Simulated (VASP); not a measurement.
# MnAu4: how cutoff and mesh change the moments, part 2 of 2

How far do the magnetic moments of MnAu4 depend on cutoff and mesh? The starting structure is a computed structure from the Materials Project. The reference starts from ferromagnetic moments.

VASP 6.6.1.

Results so far: reference 3.95 μB on Mn; a 5×5×5 mesh 3.91 μB on Mn.

## 4. Run with a 12×12×12 mesh

Level of this step: PBEsol, spin-polarised from a ferromagnetic start (one magnetic atom a cell); plane waves and PAW (Au, Mn_pv) (VASP).

Against step 2 the input has a 12×12×12 mesh.

INCAR reads:

```
SYSTEM = MnAu4
PREC = Accurate
ENCUT = 400
EDIFF = 1E-07
NELM = 200
ISMEAR = 1
SIGMA = 0.15
LREAL = .FALSE.
ALGO = Normal
GGA = PS
NBANDS = 40
ISPIN = 2
MAGMOM = 0 0 0 0 4.8
LASPH = .TRUE.
LMAXMIX = 4
LORBIT = 11
LWAVE = .FALSE.
LCHARG = .FALSE.
KPAR = 8
```

POSCAR reads:

```
MnAu4
1.0
   -3.2652766479      3.2652766479      2.0010586799
    3.2652766479     -3.2652766479      2.0010586799
    3.2652766479      3.2652766479     -2.0010586799
Au Mn
4 1
Direct
    0.6015449650      0.2046117350      0.8061567000
    0.7953882650      0.6015449650      0.3969332300
    0.2046117350      0.3984550350      0.6030667700
    0.3984550350      0.7953882650      0.1938433000
    0.0000000000      0.0000000000      0.0000000000
```

KPOINTS reads:

```
Automatic mesh
0
Gamma
12 12 12
0 0 0
```

PAW data sets: Au and Mn_pv (PBE family, release 64).

Run with:

```console
$ mpirun -np 8 vasp_std
```

Log:

```text
[... set-up lines as in an earlier step ...]
 entering main loop
       N       E                     dE             d eps       ncg     rms          rms(c)
DAV:   1     0.401964621038E+03    0.40196E+03   -0.25197E+04 41624   0.121E+03
DAV:   2    -0.119645026398E+02   -0.41393E+03   -0.39103E+03 40152   0.332E+02
DAV:   3    -0.276386117228E+02   -0.15674E+02   -0.15404E+02 44104   0.716E+01
DAV:   4    -0.278125544446E+02   -0.17394E+00   -0.17385E+00 42368   0.757E+00
[...]
DAV:  15    -0.256100846945E+02   -0.17389E-06   -0.63108E-07 43432   0.610E-03    0.386E-03
DAV:  16    -0.256100849133E+02   -0.21872E-06   -0.70788E-08 25144   0.162E-03    0.145E-03
DAV:  17    -0.256100848875E+02    0.25762E-07   -0.15725E-08 22080   0.989E-04
   1 F= -.25610085E+02 E0= -.25609540E+02  d E =-.163428E-02  mag=     4.1320
```

Elapsed: 3.6 min, on 8 MPI ranks of AMD EPYC 7R43, shared host; peak memory 6.7 GiB.

From OUTCAR (step 4):

```text
  Total       -3.3799089     -3.3799089     -3.3390084      0.0000001     -0.0000000     -0.0000000
  in kB      -63.4535318    -63.4535318    -62.6856757      0.0000017     -0.0000000     -0.0000000
  external PRESSURE =     -63.1975797 kB  Pullay stress =       0.0000000 kB

 POSITION                                       TOTAL-FORCE (eV/Angst)
 -----------------------------------------------------------------------------------
      1.33623      3.92842      0.00000         0.015473      0.004987      0.000000
      0.66314      1.92905      2.00106         0.004987     -0.015473      0.000000
      2.60213      1.33623     -0.00000        -0.004987      0.015473     -0.000000
      1.92905     -0.66314      2.00106        -0.015473     -0.004987     -0.000000
      0.00000      0.00000      0.00000        -0.000000     -0.000000     -0.000000
 -----------------------------------------------------------------------------------
    total drift:                                0.000000      0.000000      0.000000

  FREE ENERGIE OF THE ION-ELECTRON SYSTEM (eV)
  ---------------------------------------------------
  free  energy   TOTEN  =       -25.6100848875 eV

  energy  without entropy=      -25.6084506085  energy(sigma->0) =      -25.60954013

 magnetization (x)
# of ion       s       p       d       tot
------------------------------------------
    1       -0.020  -0.014   0.050   0.016
    2       -0.020  -0.014   0.050   0.016
    3       -0.020  -0.014   0.050   0.016
    4       -0.020  -0.014   0.050   0.016
    5        0.030   0.023   3.892   3.945
--------------------------------------------------
tot         -0.049  -0.034   4.093   4.010

[... 1 part as in an earlier step ...]

[... 2 further parts left out ...]
[key lines of the parts left out:]
E-fermi :   8.6928
```

A 12×12×12 mesh: the moments inside the Mn spheres have a mean size of 3.94 μB, and the cell carries 4.13 μB, with no gap.

## 5. Run with a cutoff of 550 eV

Against step 2 the input has ENCUT = 550.

INCAR, as its differences from that of step 4:

```diff
@@ -2,3 +2,3 @@
 PREC = Accurate
-ENCUT = 400
+ENCUT = 550
 EDIFF = 1E-07
```

POSCAR is that of step 4.

KPOINTS reads:

```
Automatic mesh
0
Gamma
10 10 10
0 0 0
```

Run with:

```console
$ mpirun -np 8 vasp_std
```

Log:

```text
[... set-up lines as in an earlier step ...]
 entering main loop
       N       E                     dE             d eps       ncg     rms          rms(c)
DAV:   1     0.487851998370E+03    0.48785E+03   -0.30252E+04 23776   0.154E+03
DAV:   2    -0.741332747614E+01   -0.49527E+03   -0.46814E+03 23616   0.389E+02
DAV:   3    -0.275696465020E+02   -0.20156E+02   -0.19716E+02 26120   0.849E+01
DAV:   4    -0.278148986357E+02   -0.24525E+00   -0.24507E+00 25248   0.924E+00
[...]
DAV:  15    -0.256140961817E+02   -0.24489E-06   -0.62771E-07 25776   0.656E-03    0.382E-03
DAV:  16    -0.256140963844E+02   -0.20267E-06   -0.67697E-08 14760   0.156E-03    0.139E-03
DAV:  17    -0.256140963700E+02    0.14388E-07   -0.13470E-08 13280   0.906E-04
   1 F= -.25614096E+02 E0= -.25614101E+02  d E =0.152354E-04  mag=     4.1458
```

Run time: 3.1 min. Hardware: 8 MPI ranks; peak memory 6.5 GiB; 25 min of CPU time.

Parts of OUTCAR (step 5):

```text
  Total       -3.2333187     -3.2333187     -3.2296905      0.0000001     -0.0000000      0.0000000
  in kB      -60.7014846    -60.7014846    -60.6333703      0.0000012     -0.0000000      0.0000000
  external PRESSURE =     -60.6787798 kB  Pullay stress =       0.0000000 kB

 POSITION                                       TOTAL-FORCE (eV/Angst)
 -----------------------------------------------------------------------------------
      1.33623      3.92842      0.00000         0.013770      0.003861     -0.000000
      0.66314      1.92905      2.00106         0.003861     -0.013770      0.000000
      2.60213      1.33623     -0.00000        -0.003861      0.013770     -0.000000
      1.92905     -0.66314      2.00106        -0.013770     -0.003861      0.000000
      0.00000      0.00000      0.00000         0.000000      0.000000      0.000000
 -----------------------------------------------------------------------------------
    total drift:                               -0.000000     -0.000000     -0.000000

  FREE ENERGIE OF THE ION-ELECTRON SYSTEM (eV)
  ---------------------------------------------------
  free  energy   TOTEN  =       -25.6140963700 eV

  energy  without entropy=      -25.6141116054  energy(sigma->0) =      -25.61410145

[... 2 parts as in an earlier step ...]

[... 2 further parts left out ...]
[key lines of the parts left out:]
E-fermi :   8.6892
```

A cutoff of 550 eV: the moments inside the Mn spheres have a mean size of 3.95 μB, and the cell carries 4.15 μB, with no gap.

## 6. All runs side by side

```
               run  mean size of the moment on Mn (μB)  cell (μB)  gap on the mesh (eV)  core minutes
         reference                                3.95       4.15                  none          17.5
      a 5×5×5 mesh                                3.91       4.02                  none          4.13
   a 12×12×12 mesh                                3.94       4.13                  none          29.2
a cutoff of 550 eV                                3.95       4.15                  none          25.2
```

Core minutes are wall time times ranks of the run shown, on a shared host.

## 7. Results

```json
{
 "mean size of the moment on Mn, reference": "3.95 μB",
 "mean size of the moment on Mn, a 5×5×5 mesh": "3.91 μB",
 "mean size of the moment on Mn, a 12×12×12 mesh": "3.94 μB",
 "mean size of the moment on Mn, a cutoff of 550 eV": "3.95 μB"
}
```

In words: The Mn moment is 3.95 μB in the reference and moves most with a 5×5×5 mesh, by -0.040 μB. On finer settings it changes by -0.007 μB with a 12×12×12 mesh and +0.000 μB with a cutoff of 550 eV. The functional and the magnetic order aren't tested here. Further runs on this material are not shown.

[Lines on the potential files, build, host, timing and source positions are cut from VASP's logs without a mark.]

[Logs are printed without paths, hosts, clocks, repeated set-up lines and the standing remarks that a program may print on its own settings, such as how far it seeks lower states.]

[Hosts, paths, dates, database ids (printed as entryN), source tags and the programs' standing remarks are cut or masked in the printed files.]
